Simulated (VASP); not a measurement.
# W3N4 (Pm-3m) in VASP: further runs, part 2 of 2

VASP 6.6.1. Earlier steps stand in the parts before.

## Step 4: Relaxation of cell and atoms, PBE, target pressure 30 GPa, at which the enthalpy is minimised

This run uses another cell than the first one, of 9.93 Å³/atom, 0.948 times its volume.

Input file INCAR:

```
SYSTEM = W3N4
PREC     = Accurate       ! precision mode
ENCUT    = 600            ! plane-wave cutoff, eV
EDIFF    = 1E-6           ! SCF threshold, eV
ISMEAR   = 0              ! smearing method
SIGMA    = 0.1            ! smearing width, eV
LREAL    = .FALSE.        ! projectors in reciprocal space
LASPH    = .TRUE.         ! aspherical terms in the spheres
NELM     = 100            ! most SCF steps
ALGO     = Normal         ! electronic algorithm
ISIF     = 3              ! what is computed and relaxed
LWAVE    = .FALSE.        ! write WAVECAR
LCHARG   = .FALSE.        ! write CHGCAR
GGA      = PE             ! functional
IBRION   = 2              ! ionic algorithm
NSW      = 70             ! ionic steps
EDIFFG   = -0.008         ! ionic threshold
PSTRESS  = 300.0
```

Input file KPOINTS:

```
Automatic mesh
0
G
  8 8 8
  0 0 0
```

Input file POSCAR:

```
W3N4
1.0
    4.1121856821      0.0000000000      0.0000000000
    0.0000000000      4.1121856821      0.0000000000
    0.0000000000      0.0000000000      4.1121856821
W N
3 4
Direct
    0.5000000000      0.5000000000      0.0000000000
    0.0000000000      0.5000000000      0.5000000000
    0.5000000000      0.0000000000      0.5000000000
    0.5000000000      0.5000000000      0.5000000000
    0.5000000000      0.0000000000      0.0000000000
    0.0000000000      0.5000000000      0.0000000000
    0.0000000000      0.0000000000      0.5000000000
```

Potentials or basis: VASP PAW PBE potentials, release 64 (W_sv, N).

Launch:

```console
cat potpaw_PBE.64/W_sv/POTCAR potpaw_PBE.64/N/POTCAR > POTCAR
mpirun -np 1 vasp_std > vasp.out
```

OUTCAR:

```text
SYSTEM = W3N4
   PREC = Accurate
   ENCUT = 600
   EDIFF = 1E-6
   ISMEAR = 0
   LREAL = .FALSE.
   LASPH = .TRUE.
   NELM = 100
   ISIF = 3
   GGA = PE
   IBRION = 2
   NSW = 70
   EDIFFG = -0.008
   PSTRESS = 300.0

 ion  position               nearest neighbor table
   1  0.500  0.500  0.000-   4 2.06   5 2.06   6 2.06   4 2.06   5 2.06   6 2.06   3 2.91   3 2.91
                             3 2.91   2 2.91   3 2.91   2 2.91   2 2.91   2 2.91
   2  0.000  0.500  0.500-   4 2.06   6 2.06   7 2.06   6 2.06   7 2.06   4 2.06   3 2.91   3 2.91
                             1 2.91   1 2.91   3 2.91   1 2.91   1 2.91   3 2.91
   3  0.500  0.000  0.500-   4 2.06   5 2.06   7 2.06   5 2.06   4 2.06   7 2.06   2 2.91   1 2.91
                             2 2.91   1 2.91   1 2.91   2 2.91   1 2.91   2 2.91
   4  0.500  0.500  0.500-   1 2.06   2 2.06   3 2.06   1 2.06   3 2.06   2 2.06
   5  0.500  0.000  0.000-   1 2.06   3 2.06   3 2.06   1 2.06
[... 292 lines left out ...]
  free energy    TOTEN  =       -72.08773334 eV

  energy without entropy =      -72.06021720  energy(sigma->0) =      -72.07397527

 E-fermi :  11.6816     XC(G=0): -13.3919

 val. band max:       11.6774750785   @ k =   0.5000   0.0000   0.0000
 cond. band min:      11.6899028641   @ k =   0.5000   0.1250   0.1250
 fundamental gap:      0.0124277857
 Fermi energy:        11.6816016294

 k-point     1 :       0.0000    0.0000    0.0000
  band No.  band energies     occupation
      1     -64.1181      2.00000
      2     -64.0283      2.00000
      3     -64.0283      2.00000
      4     -28.8607      2.00000
      5     -28.8607      2.00000
      6     -28.8607      2.00000
[... 949 lines left out ...]
     36      13.8038      0.00000
     37      14.2230      0.00000

 [... further k-points ...]

------------------------ aborting loop because EDIFF is reached ----------------------------------------

  FORCE on cell =-STRESS in cart. coord.  units (eV):
  Direction    XX          YY          ZZ          XY          YZ          ZX
  --------------------------------------------------------------------------------------
  -------------------------------------------------------------------------------------
  Total       13.0845175     13.0845175     13.0845175      0.0000000      0.0000000     -0.0000000
  in kB      299.9556937    299.9556937    299.9556937      0.0000000      0.0000000     -0.0000000
  external PRESSURE =      -0.0443063 kB  Pullay stress =     300.0000000 kB
[... 26 lines left out ...]
  energy  without entropy=      -72.0602171957  energy(sigma->0) =      -72.07397527

  enthalpy is  TOTEN    =       -59.0012830936 eV   P V=       13.0864502487

 reached required accuracy - stopping structural energy minimisation
```

OSZICAR:

```text
N       E                     dE             d eps       ncg     rms          rms(c)
DAV:   1     0.816066608417E+03    0.81607E+03   -0.39307E+04  2614   0.214E+03
DAV:   2    -0.979945583913E+01   -0.82587E+03   -0.80431E+03  2691   0.631E+02
DAV:   3    -0.821971836328E+02   -0.72398E+02   -0.69747E+02  3111   0.169E+02
DAV:   4    -0.845590130097E+02   -0.23618E+01   -0.22554E+01  3069   0.288E+01
[... 28 lines left out ...]
DAV:   5    -0.720877454295E+02   -0.20249E-05   -0.89727E-04  3022   0.218E-01    0.185E-01
DAV:   6    -0.720877409147E+02    0.45148E-05   -0.25083E-04  2830   0.100E-01    0.203E-02
DAV:   7    -0.720877353841E+02    0.55307E-05   -0.36709E-05  3212   0.325E-02    0.388E-03
DAV:   8    -0.720877341898E+02    0.11943E-05   -0.14338E-06  1495   0.756E-03    0.224E-03
DAV:   9    -0.720877333423E+02    0.84746E-06   -0.26555E-07  1455   0.430E-03
   3 F= -.59001283E+02 E0= -.58987525E+02  d E =-.262690E-02
```

CONTCAR:

```text
W3N4
   1.00000000000000
     4.1191132138160205   -0.0000000000000000    0.0000000000000000
    -0.0000000000000000    4.1191132138160205   -0.0000000000000000
    -0.0000000000000000   -0.0000000000000000    4.1191132138160205
  W               N
     3     4
Direct
     0.5000000000000000    0.5000000000000000    0.0000000000000000
     0.0000000000000000    0.5000000000000000    0.5000000000000000
     0.5000000000000000    0.0000000000000000    0.5000000000000000
     0.5000000000000000    0.5000000000000000    0.5000000000000000
     0.5000000000000000    0.0000000000000000    0.0000000000000000
     0.0000000000000000    0.5000000000000000    0.0000000000000000
     0.0000000000000000    0.0000000000000000    0.5000000000000000

  0.00000000E+00  0.00000000E+00  0.00000000E+00
  0.00000000E+00  0.00000000E+00  0.00000000E+00
  0.00000000E+00  0.00000000E+00  0.00000000E+00
  0.00000000E+00  0.00000000E+00  0.00000000E+00
  0.00000000E+00  0.00000000E+00  0.00000000E+00
  0.00000000E+00  0.00000000E+00  0.00000000E+00
  0.00000000E+00  0.00000000E+00  0.00000000E+00
```

Run time: 2 min. Hardware: 1 thread of Intel Xeon 6975P-C (Granite Rapids), shared host; peak memory 0.26 GiB.

Results:

```
Free energy                                            : -72.0877 eV
Relaxed volume                                         : 9.98 Å³/atom
Relaxed cell                                           : a = 4.119 Å, b = 4.119 Å, c = 4.119 Å, α = 90.00°, β = 90.00°, γ = 90.00°
Space group after relaxing (to 0.05 Å)                 : Pm-3m (No. 221)
Energy change on relaxing (the enthalpy is what falls) : -9.8 meV/atom
Ionic steps                                            : 3
Pressure after relaxing                                : 30.0 GPa
Band gap on the k mesh                                 : none (metal or under the smearing width)
```

Step by step:
```csv
step,energy change (eV),largest force (eV/Å),pressure (GPa),volume (Å³)
1,0.0000,0.0000,32.42,69.54
2,-0.2588,0.0000,22.40,71.06
3,-0.0685,0.0000,30.00,69.89
```

Final structure:
```yaml
crystal:
  lattice:
    - [4.11911, 0.00000, 0.00000]
    - [0.00000, 4.11911, 0.00000]
    - [0.00000, 0.00000, 4.11911]
  atoms:
    - { symbol: W, position: [0.50000, 0.50000, 0.00000] }
    - { symbol: W, position: [0.00000, 0.50000, 0.50000] }
    - { symbol: W, position: [0.50000, 0.00000, 0.50000] }
    - { symbol: N, position: [0.50000, 0.50000, 0.50000] }
    - { symbol: N, position: [0.50000, 0.00000, 0.00000] }
    - { symbol: N, position: [0.00000, 0.50000, 0.00000] }
    - { symbol: N, position: [0.00000, 0.00000, 0.50000] }
```

Levels at points of the mesh, in eV from the Fermi level:
| k point | band 29 | band 30 | band 31 | band 32 | band 33 | band 34 |
| --- | --- | --- | --- | --- | --- | --- |
| (0.00, 0.00, 0.00) | -2.29 | -2.29 | -2.29 | -0.92 | -0.92 | -0.92 |
| (0.50, 0.00, 0.00) | -3.62 | -1.83 | -0.04 | -0.04 | 0.00 | 0.19 |
| (0.50, 0.50, 0.00) | -0.59 | 0.34 | 0.35 | 0.52 | 0.52 | 1.37 |
| (0.50, 0.50, 0.50) | 1.22 | 1.22 | 1.22 | 1.80 | 1.80 | 1.80 |

Caveat: the cell is relaxed towards a set pressure, so the enthalpy falls and the energy may rise.

## Step 5: Relaxation of cell and atoms, PBE, target pressure 15 GPa, at which the enthalpy is minimised

This run uses another cell than the first one, of 10.28 Å³/atom, 0.982 times its volume.

Input file INCAR:

```
PREC     = Accurate       # precision mode
ENCUT    = 600            # plane-wave cutoff, eV
EDIFF    = 1E-6           # SCF threshold, eV
ISMEAR   = 0              # smearing method
SIGMA    = 0.1            # smearing width, eV
LREAL    = False          # projectors in reciprocal space
LASPH    = True           # aspherical terms in the spheres
NELM     = 60             # most SCF steps
ALGO     = Normal         # electronic algorithm
ISIF     = 3              # what is computed and relaxed
LWAVE    = False          # write WAVECAR
LCHARG   = False          # write CHGCAR
GGA      = PE             # functional
IBRION   = 2              # ionic algorithm
NSW      = 70             # ionic steps
EDIFFG   = -0.008         # ionic threshold
PSTRESS  = 150.0
```

Input file KPOINTS:

```
regular mesh
0
Gamma
  8 8 8
```

POSCAR, as its differences from that of step 4:

```diff
@@ -2,5 +2,5 @@
 1.0
-    4.1121856821      0.0000000000      0.0000000000
-    0.0000000000      4.1121856821      0.0000000000
-    0.0000000000      0.0000000000      4.1121856821
+    4.1599430743      0.0000000000      0.0000000000
+    0.0000000000      4.1599430743      0.0000000000
+    0.0000000000      0.0000000000      4.1599430743
 W N
```

Potentials or basis: VASP PAW PBE potentials, release 64 (W_sv, N).

Launch:

```console
cat potpaw_PBE.64/W_sv/POTCAR potpaw_PBE.64/N/POTCAR > POTCAR
mpirun -np 1 vasp_std > vasp.out
```

OUTCAR:

```text
PREC = Accurate
   ENCUT = 600
   EDIFF = 1E-6
   ISMEAR = 0
   LREAL = False
   LASPH = True
   NELM = 60
   ISIF = 3
   GGA = PE
   IBRION = 2
   NSW = 70
   EDIFFG = -0.008
   PSTRESS = 150.0

 ion  position               nearest neighbor table
   1  0.500  0.500  0.000-   4 2.08   5 2.08   6 2.08   4 2.08   5 2.08   6 2.08   3 2.94   3 2.94
                             3 2.94   2 2.94   3 2.94   2 2.94   2 2.94   2 2.94
   2  0.000  0.500  0.500-   4 2.08   6 2.08   7 2.08   6 2.08   7 2.08   4 2.08   3 2.94   3 2.94
                             1 2.94   1 2.94   3 2.94   1 2.94   1 2.94   3 2.94
   3  0.500  0.000  0.500-   4 2.08   5 2.08   7 2.08   5 2.08   4 2.08   7 2.08   2 2.94   1 2.94
                             2 2.94   1 2.94   1 2.94   2 2.94   1 2.94   2 2.94
   4  0.500  0.500  0.500-   1 2.08   2 2.08   3 2.08   1 2.08   3 2.08   2 2.08
   5  0.500  0.000  0.000-   1 2.08   3 2.08   3 2.08   1 2.08
   6  0.000  0.500  0.000-   1 2.08   2 2.08   2 2.08   1 2.08
   7  0.000  0.000  0.500-   2 2.08   3 2.08   2 2.08   3 2.08

  LATTYP: Found a simple cubic cell.
 ALAT       =     4.1599430743

  Lattice vectors:

 A1 = (   4.1599430743,   0.0000000000,   0.0000000000)
 A2 = (   0.0000000000,   4.1599430743,   0.0000000000)
 A3 = (   0.0000000000,   0.0000000000,   4.1599430743)

Analysis of symmetry for initial positions (statically):
=====================================================================
 Subroutine PRICEL returns:
 Original cell was already a primitive cell.

 Routine SETGRP: Setting up the symmetry group for a
 simple cubic supercell.

 Subroutine GETGRP returns: Found 48 space group operations
 (whereof 48 operations were pure point group operations)
 out of a pool of 48 trial point group operations.

The static configuration has the point symmetry O_h .

Analysis of symmetry for dynamics (positions and initial velocities):
=====================================================================
 Subroutine PRICEL returns:
 Original cell was already a primitive cell.

 Routine SETGRP: Setting up the symmetry group for a
[... 145 lines left out ...]
   LEPSILON=     F    determine dielectric tensor
   LRPA    =     F    only Hartree local field effects (RPA)
 conjugate gradient relaxation of ions
 non-spin polarized calculation
 Gauss-broadening in eV      SIGMA  =   0.10
  energy-cutoff  :      600.00
  volume of cell :       71.99
 maximum number of plane-waves:      2469
 NGX is ok and might be reduce to    36
   NGX = 17   NGY = 17   NGZ = 17

--------------------------------------- Ionic step        1  -------------------------------------------

 number of electron      62.0000011 magnetization

 Free energy of the ion-electron system (eV)
  ---------------------------------------------------
  ext. energy  EPLUGINS =         0.00000000
  ---------------------------------------------------
  free energy    TOTEN  =       -72.39569063 eV

  energy without entropy =      -72.36782329  energy(sigma->0) =      -72.38175696

------------------------ aborting loop because EDIFF is reached ----------------------------------------

  FORCE on cell =-STRESS in cart. coord.  units (eV):
  Direction    XX          YY          ZZ          XY          YZ          ZX
  --------------------------------------------------------------------------------------
  -------------------------------------------------------------------------------------
  Total        7.5181978      7.5181978      7.5181978      0.0000000      0.0000000      0.0000000
  in kB      167.3255139    167.3255139    167.3255139      0.0000000      0.0000000      0.0000000
  external PRESSURE =      17.3255139 kB  Pullay stress =     150.0000000 kB
[... 73 lines left out ...]
--------------------------------------- Ionic step        3  -------------------------------------------

 number of electron      62.0000012 magnetization

 Free energy of the ion-electron system (eV)
  ---------------------------------------------------
  ext. energy  EPLUGINS =         0.00000000
  ---------------------------------------------------
  free energy    TOTEN  =       -72.42549891 eV

  energy without entropy =      -72.39757499  energy(sigma->0) =      -72.41153695

 E-fermi :  11.1546     XC(G=0): -13.2001

 val. band max:       11.1397157339   @ k =   0.3750   0.3750   0.0000
 cond. band min:      11.1655563834   @ k =   0.3750   0.3750   0.1250
 fundamental gap:      0.0258406495
 Fermi energy:        11.1545736552

 k-point     1 :       0.0000    0.0000    0.0000
  band No.  band energies     occupation
      1     -64.6524      2.00000
      2     -64.5762      2.00000
      3     -64.5762      2.00000
      4     -29.3159      2.00000
      5     -29.3159      2.00000
      6     -29.3159      2.00000
[... 949 lines left out ...]
     36      13.2137      0.00000
     37      13.5889      0.00000

 [... further k-points ...]

------------------------ aborting loop because EDIFF is reached ----------------------------------------

  FORCE on cell =-STRESS in cart. coord.  units (eV):
  Direction    XX          YY          ZZ          XY          YZ          ZX
  --------------------------------------------------------------------------------------
  -------------------------------------------------------------------------------------
  Total        6.7656037      6.7656037      6.7656037     -0.0000000      0.0000000     -0.0000000
  in kB      149.9485730    149.9485730    149.9485730     -0.0000000      0.0000000     -0.0000000
  external PRESSURE =      -0.0514270 kB  Pullay stress =     150.0000000 kB
[... 26 lines left out ...]
  energy  without entropy=      -72.3975749917  energy(sigma->0) =      -72.41153695

  enthalpy is  TOTEN    =       -65.6575748637 eV   P V=        6.7679240446

 reached required accuracy - stopping structural energy minimisation
```

Wall time 2.2 min (1 thread of Intel Xeon 6975P-C (Granite Rapids), shared host); peak memory 0.27 GiB.

Results:

| Quantity | Value |
| --- | --- |
| Free energy | -72.4255 eV |
| Relaxed volume | 10.33 Å³/atom |
| Relaxed cell | a = 4.166 Å, b = 4.166 Å, c = 4.166 Å, α = 90.00°, β = 90.00°, γ = 90.00° |
| Space group after relaxing (to 0.05 Å) | Pm-3m (No. 221) |
| Energy change on relaxing (the enthalpy is what falls) | -4.3 meV/atom |
| Ionic steps | 3 |
| Pressure after relaxing | 15.0 GPa |
| Band gap on the k mesh | none (metal or under the smearing width) |

The path:
```tsv
step	energy change (eV)	largest force (eV/Å)	pressure (GPa)	volume (Å³)
1	0.0000	0.0000	16.73	71.99
2	-0.0977	0.0000	10.24	73.15
3	-0.0298	0.0000	14.99	72.29
```

Final structure:
```
W N
1.0
     4.16573    0.00000    0.00000
     0.00000    4.16573    0.00000
     0.00000    0.00000    4.16573
W N
3 4
Direct
  0.50000 0.50000 0.00000
  0.00000 0.50000 0.50000
  0.50000 0.00000 0.50000
  0.50000 0.50000 0.50000
  0.50000 0.00000 0.00000
  0.00000 0.50000 0.00000
  0.00000 0.00000 0.50000
```

Caveat: the cell is relaxed towards a set pressure, so the enthalpy falls and the energy may rise. Zero-point motion and thermal expansion aren't in these numbers.

## Step 6: Overview

| task | cell | cutoff (eV) | target pressure | gap on the mesh (eV) | pressure (GPa) |
| --- | --- | --- | --- | --- | --- |
| single point | Pm-3m, 10.47 Å³/atom | 520 | - | none | 9.4 |
| single point | Pm-3m, 10.61 Å³/atom | 520 | - | none | 4.4 |
| relaxation of cell and atoms | relaxed to 30 GPa | 600 | 30 GPa | none | 30.0 |
| relaxation of cell and atoms | relaxed to 15 GPa | 600 | 15 GPa | none | 15.0 |

Alike in all rows: level PBE; potentials or basis VASP PAW PBE potentials, release 64 (W_sv, N); no spin polarisation; k mesh 8 × 8 × 8; smearing gaussian 0.1 eV.

Caveats: the cell is relaxed towards a set pressure, so the enthalpy falls and the energy may rise (some runs).

Absolute energies hang on the potentials; compare differences alone.
